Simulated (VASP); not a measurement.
# Fe2Ge (P6_3/mmc) in VASP: single point with PBEsol

Aim: the single point of Fe2Ge with PBEsol.

Everything below comes from runs of VASP 6.6.1. Logs are shortened: lines on timing, memory, paths and dates and some standing lists are left out, and cuts for length are marked.

**1. The cell of the first run**

Symmetry: P6_3/mmc, No. 194, hexagonal system. The conventional cell has a = 4.055 Å, b = 4.055 Å, c = 4.910 Å, α = 90.00°, β = 90.00°, γ = 120.00°. Within 3.2 Å of Fe (site symmetry -3m) lie 8 Fe at 2.46 to 2.64 Å and 6 Ge at 2.64 Å. Within 3.1 Å of Fe (site symmetry -6m2) lie 5 Ge at 2.34 to 2.46 Å and 6 Fe at 2.64 Å. Ge (site symmetry -6m2) has 11 Fe at 2.34 to 2.64 Å within 3.1 Å.

**2. Single point, PBEsol, collinear spin, ferromagnetic start**

INCAR reads:

```
PREC = Accurate
ENCUT = 520
EDIFF = 1E-7
ISMEAR = 0
SIGMA = 0.1
LREAL = False
LASPH = True
NELM = 150
ALGO = Fast
ISIF = 2
LWAVE = False
LCHARG = False
ISPIN = 2
MAGMOM = 4 4 4 4 0 0
LORBIT = 11
LMAXMIX = 4
GGA = PS
NBANDS = 43
```

KPOINTS reads:

```
Automatic mesh
0
Gamma
  9 9 6
```

POSCAR reads:

```
Fe2Ge
1.0
    4.0548733893      0.0000000000      0.0000000000
   -2.0274366946      3.5116233642      0.0000000000
    0.0000000000      0.0000000000      4.9101438652
Fe Ge
4 2
Direct
    0.0000000000      0.0000000000      0.0000000000
    0.0000000000      0.0000000000      0.5000000000
    0.6666666667      0.3333333333      0.7500000000
    0.3333333333      0.6666666667      0.2500000000
    0.6666666667      0.3333333333      0.2500000000
    0.3333333333      0.6666666667      0.7500000000
```

Potentials or basis: VASP PAW PBE potentials, release 64 (Fe, Ge_d).

Launch:

```bash
> cat potpaw_PBE.64/Fe/POTCAR potpaw_PBE.64/Ge_d/POTCAR > POTCAR
> mpirun -np 1 vasp_std > vasp.out
```

OUTCAR:

```text
PREC = Accurate
   ENCUT = 520
   EDIFF = 1E-7
   ISMEAR = 0
   LREAL = False
   LASPH = True
   NELM = 150
   ISIF = 2
   ISPIN = 2
   LORBIT = 11
   GGA = PS

 ion  position               nearest neighbor table
   1  0.000  0.000  0.000-   2 2.46   2 2.46   4 2.64   5 2.64   6 2.64   3 2.64   4 2.64   6 2.64
                             3 2.64   5 2.64   3 2.64   5 2.64   4 2.64   6 2.64
   2  0.000  0.000  0.500-   1 2.46   1 2.46   4 2.64   5 2.64   6 2.64   3 2.64   4 2.64   6 2.64
                             3 2.64   5 2.64   3 2.64   5 2.64   4 2.64   6 2.64
   3  0.667  0.333  0.750-   6 2.34   6 2.34   6 2.34   5 2.46   5 2.46   1 2.64   2 2.64   1 2.64
                             2 2.64   1 2.64   2 2.64
   4  0.333  0.667  0.250-   5 2.34   5 2.34   5 2.34   6 2.46   6 2.46   1 2.64   2 2.64   2 2.64
                             1 2.64   2 2.64   1 2.64
   5  0.667  0.333  0.250-   4 2.34   4 2.34   4 2.34   3 2.46   3 2.46   1 2.64   2 2.64   1 2.64
                             2 2.64   1 2.64   2 2.64
   6  0.333  0.667  0.750-   3 2.34   3 2.34   3 2.34   4 2.46   4 2.46   1 2.64   2 2.64   2 2.64
                             1 2.64   2 2.64   1 2.64

  LATTYP: Found a hexagonal cell.
 ALAT       =     4.0548733893
 C/A-ratio  =     1.2109240891

  Lattice vectors:

 A1 = (   4.0548733893,   0.0000000000,   0.0000000000)
 A2 = (  -2.0274366946,   3.5116233642,   0.0000000000)
 A3 = (   0.0000000000,   0.0000000000,   4.9101438652)

Analysis of symmetry for initial positions (statically):
=====================================================================
 Subroutine PRICEL returns:
 Original cell was already a primitive cell.

 Routine SETGRP: Setting up the symmetry group for a
 hexagonal supercell.

 Subroutine GETGRP returns: Found 24 space group operations
 (whereof 12 operations were pure point group operations)
 out of a pool of 24 trial point group operations.

The static configuration has the point symmetry D_3d.
 The point group associated with its full space group is D_6h.

Analysis of symmetry for dynamics (positions and initial velocities):
=====================================================================
 Subroutine PRICEL returns:
 Original cell was already a primitive cell.

 Routine SETGRP: Setting up the symmetry group for a
 hexagonal supercell.

 Subroutine GETGRP returns: Found 24 space group operations
 (whereof 12 operations were pure point group operations)
 out of a pool of 24 trial point group operations.

The dynamic configuration has the point symmetry D_3d.
 The point group associated with its full space group is D_6h.

Analysis of structural, dynamic, and magnetic symmetry:
=====================================================================
 Subroutine PRICEL returns:
 Original cell was already a primitive cell.

 Routine SETGRP: Setting up the symmetry group for a
 hexagonal supercell.

 Subroutine GETGRP returns: Found 24 space group operations
 (whereof 12 operations were pure point group operations)
 out of a pool of 24 trial point group operations.

The overall configuration has the point symmetry D_3d.
 The point group associated with its full space group is D_6h.

 Subroutine INISYM returns: Found 24 space group operations
 (whereof 12 operations are pure point group operations),
 and found     1 'primitive' translations

----------------------------------------------------------------------------------------

                                     Primitive cell

  volume of cell :      69.9165

  direct lattice vectors                    reciprocal lattice vectors
     4.054873389  0.000000000  0.000000000     0.246616825  0.142384290  0.000000000
    -2.027436695  3.511623364  0.000000000     0.000000000  0.284768580  0.000000000
     0.000000000  0.000000000  4.910143865     0.000000000  0.000000000  0.203660020

  length of vectors
     4.054873389  4.054873389  4.910143865     0.284768580  0.284768580  0.203660020

  position of ions in fractional coordinates (direct lattice)
     0.000000000  0.000000000  0.000000000
     0.000000000  0.000000000  0.500000000
     0.666666667  0.333333333  0.750000000
     0.333333333  0.666666667  0.250000000
     0.666666667  0.333333333  0.250000000
     0.333333333  0.666666667  0.750000000

[... 64 lines left out ...]
   total plane-waves  NPLWV =  36000
   dimension x,y,z NGX =    30 NGY =   30 NGZ =   40
   dimension x,y,z NGXF=    60 NGYF=   60 NGZF=   80
   ions per type =               4   2
   NGX,Y,Z   is equivalent  to a cutoff of  12.30, 12.30, 13.54 a.u.
   NGXF,Y,Z  is equivalent  to a cutoff of  24.60, 24.60, 27.09 a.u.
 SYSTEM =  unknown system
   PREC   = accura    normal or accurate (medium, high low for compatibility)
   ISTART =      0    job   : 0-new  1-cont  2-samecut
   ICHARG =      2    charge: 1-file 2-atom 10-const
   ISPIN  =      2    spin polarized calculation?
   LNONCOLLINEAR =      F non collinear calculations
   LSORBIT =      F    spin-orbit coupling
   LASPH  =      T    aspherical Exc in radial PAW
   ENCUT  =  520.0 eV  38.22 Ry    6.18 a.u.   7.54  7.54  9.13*2*pi/ulx,y,z
   NELM   =    150;   NELMIN=  2; NELMDL= -5     # of ELM steps
   EDIFF  = 0.1E-06   stopping-criterion for ELM
   LREAL  =      F    real-space projection
   EDIFFG = 0.1E-05   stopping-criterion for IOM
   NSW    =      0    number of steps for IOM
   IBRION =     -1    ionic relax: 0-MD 1-quasi-New 2-CG
   NFREE  =      0    steps in history (QN), initial steepest desc. (CG)
   ISIF   =      2    stress and relaxation
   ISYM   =      2    0-nonsym 1-usesym 2-fastsym
   POTIM  = 0.5000    time-step for ionic-motion
   TEBEG  =    0.0;   TEEND  =   0.0 temperature during run
   PSTRESS=    0.0 pullay stress
   NELECT =      60.0000    total number of electrons
   NUPDOWN=      -1.0000    fix difference up-down
   EMIN   =  10.00;   EMAX   =-10.00  energy-range for DOS
   EFERMI =   0.00;   METHOD = LEGACY
   ISMEAR =     0;   SIGMA  =   0.10  broadening in eV -4-tet -1-fermi 0-gaus
   EFERMI_NEDOS =   21; number of points for ismear=-14 and -15
   IALGO  =     68    algorithm
   IMIX   =      4    mixing-type and parameters
     AMIX     =   0.40;   BMIX     =  1.00
     AMIX_MAG =   1.60;   BMIX_MAG =  1.00
  volume/ion in A,a.u.               =      11.65        78.64
  Fermi-wavevector in a.u.,A,eV,Ry     =   1.555722  2.939889 32.929801  2.420272
  Thomas-Fermi vector in A             =   2.659622
   LORBIT       =     11    0 simple, 1 ext, 2 COOP (PROOUT), +10 PAW based schemes
   GGA     = PS    functional components
   LHFCALC =     F    Hartree Fock is set to
   AEXX    =    0.0000 exact exchange contribution
   IVDW    =     0    specifies the selected vdW correction
   LEPSILON=     F    determine dielectric tensor
   LRPA    =     F    only Hartree local field effects (RPA)
 spin polarized calculation
 RMM-DIIS sequential band-by-band and
 Gauss-broadening in eV      SIGMA  =   0.10
  energy-cutoff  :      520.00
  volume of cell :       69.92
 maximum number of plane-waves:      1914
 NGX is ok and might be reduce to    30
   NGX = 15   NGY = 15   NGZ = 19

 number of electron      60.0000000 magnetization      16.0000000

 number of electron      60.0000031 magnetization       6.9196150

 Free energy of the ion-electron system (eV)
  ---------------------------------------------------
  ext. energy  EPLUGINS =         0.00000000
  ---------------------------------------------------
  free energy    TOTEN  =       -46.14077761 eV

  energy without entropy =      -46.11213570  energy(sigma->0) =      -46.12645666

 E-fermi :   8.1608     XC(G=0): -13.4456

 val. band max:        8.1547861837   @ k =   0.2222  -0.0000   0.3333
 cond. band min:       8.1686966812   @ k =   0.3333  -0.0000   0.0000
 fundamental gap:      0.0139104974
 Fermi energy:         8.1607657737

 spin component 1

 k-point     1 :       0.0000    0.0000    0.0000
  band No.  band energies     occupation
      1     -16.4529      1.00000
      2     -16.4456      1.00000
      3     -16.4207      1.00000
      4     -16.4207      1.00000
      5     -16.3982      1.00000
      6     -16.3982      1.00000
[... 1069 lines left out ...]
     41      15.8576      0.00000
     42      16.0245      0.00000

 [... further k-points ...]

 spin component 2

 k-point     1 :       0.0000    0.0000    0.0000
  band No.  band energies     occupation
      1     -16.4642      1.00000
      2     -16.4570      1.00000
      3     -16.4362      1.00000
      4     -16.4362      1.00000
      5     -16.4079      1.00000
      6     -16.4079      1.00000
[... 1069 lines left out ...]
     41      16.4150      0.00000
     42      16.6780      0.00000

 [... further k-points ...]

 [bands above 42 left out]

------------------------ aborting loop because EDIFF is reached ----------------------------------------

  FORCE on cell =-STRESS in cart. coord.  units (eV):
  Direction    XX          YY          ZZ          XY          YZ          ZX
  --------------------------------------------------------------------------------------
  -------------------------------------------------------------------------------------
  Total        0.2163899      0.2163899      0.1250102      0.0000000      0.0000000      0.0000000
  in kB        4.9587032      4.9587032      2.8646821      0.0000000      0.0000000      0.0000000
  external PRESSURE =       4.2606961 kB  Pullay stress =       0.0000000 kB

 VOLUME and BASIS-vectors are now :
 -----------------------------------------------------------------------------
  energy-cutoff  :      520.00
  volume of cell :       69.92
      direct lattice vectors                 reciprocal lattice vectors
     4.054873389  0.000000000  0.000000000     0.246616825  0.142384290  0.000000000
    -2.027436695  3.511623364  0.000000000     0.000000000  0.284768580  0.000000000
     0.000000000  0.000000000  4.910143865     0.000000000  0.000000000  0.203660020

 POSITION                                       TOTAL-FORCE (eV/Angst)
 -----------------------------------------------------------------------------------
      0.00000      0.00000      0.00000         0.000000      0.000000      0.000000
      0.00000      0.00000      2.45507         0.000000      0.000000      0.000000
      2.02744      1.17054      3.68261        -0.000000      0.000000      0.000000
     -0.00000      2.34108      1.22754        -0.000000     -0.000000      0.000000
      2.02744      1.17054      1.22754        -0.000000      0.000000      0.000000
     -0.00000      2.34108      3.68261         0.000000     -0.000000      0.000000
 -----------------------------------------------------------------------------------
    total drift:                               -0.000000      0.000000     -0.000000

  FREE ENERGIE OF THE ION-ELECTRON SYSTEM (eV)
  ---------------------------------------------------
  free  energy   TOTEN  =       -46.1407776111 eV

  energy  without entropy=      -46.1121357040  energy(sigma->0) =      -46.12645666

 total charge

# of ion       s       p       d       tot
------------------------------------------
    1        0.413   0.521   6.304   7.238
    2        0.413   0.521   6.304   7.238
    3        0.437   0.535   6.548   7.520
    4        0.437   0.535   6.548   7.520
    5        1.091   1.361  10.135  12.587
    6        1.091   1.361  10.135  12.587
--------------------------------------------------
tot          3.881   4.835  45.975  54.691

 magnetization (x)

# of ion       s       p       d       tot
------------------------------------------
    1       -0.000   0.004   2.244   2.249
    2       -0.000   0.004   2.244   2.249
    3        0.005  -0.001   1.265   1.270
    4        0.005  -0.001   1.265   1.270
    5       -0.005  -0.074   0.006  -0.072
    6       -0.005  -0.074   0.006  -0.072
--------------------------------------------------
tot          0.001  -0.141   7.032   6.891
```

Wall time 4.8 min (1 thread of Intel Xeon Platinum 8488C (Sapphire Rapids), shared host); peak memory 0.34 GiB.

What came out:

| Property | Result |
| --- | --- |
| Free energy | -46.1408 eV |
| Pressure | 0.4 GPa |
| Net moment | 6.92 μB per cell |
| Site moments | Fe +2.25, +1.27 (each value once); Ge -0.07 μB |
| Valence electrons inside the program's atomic spheres | Fe 7.24, 7.52 (each value once); Ge 12.59 |

Levels at points of the mesh, in eV from the Fermi level:
Spin up:
| k point | band 30 | band 31 | band 32 | band 33 | band 34 | band 35 | band 36 | band 37 | band 38 | band 39 |
| --- | --- | --- | --- | --- | --- | --- | --- | --- | --- | --- |
| (0.00, 0.00, 0.00) | -0.56 | -0.56 | -0.33 | 0.23 | 2.41 | 2.91 | 2.91 | 3.00 | 3.25 | 3.25 |
| (0.00, 0.00, 0.50) | -0.87 | -0.87 | -0.87 | 1.72 | 1.72 | 3.53 | 3.53 | 3.53 | 3.53 | 4.93 |
Spin down:
```
           k point  band 23  band 24  band 25  band 26  band 27  band 28  band 29  band 30  band 31  band 32
(0.00, 0.00, 0.00)    -0.31    -0.31    -0.21     0.51     0.57     0.57     0.76     0.76     1.25     1.25
(0.00, 0.00, 0.50)    -0.53    -0.53     0.43     0.43     0.43     0.43     0.66     0.66     0.66     0.66
```

Caveat: the PAW data sets were made with another functional, which shifts forces and pressure a little.
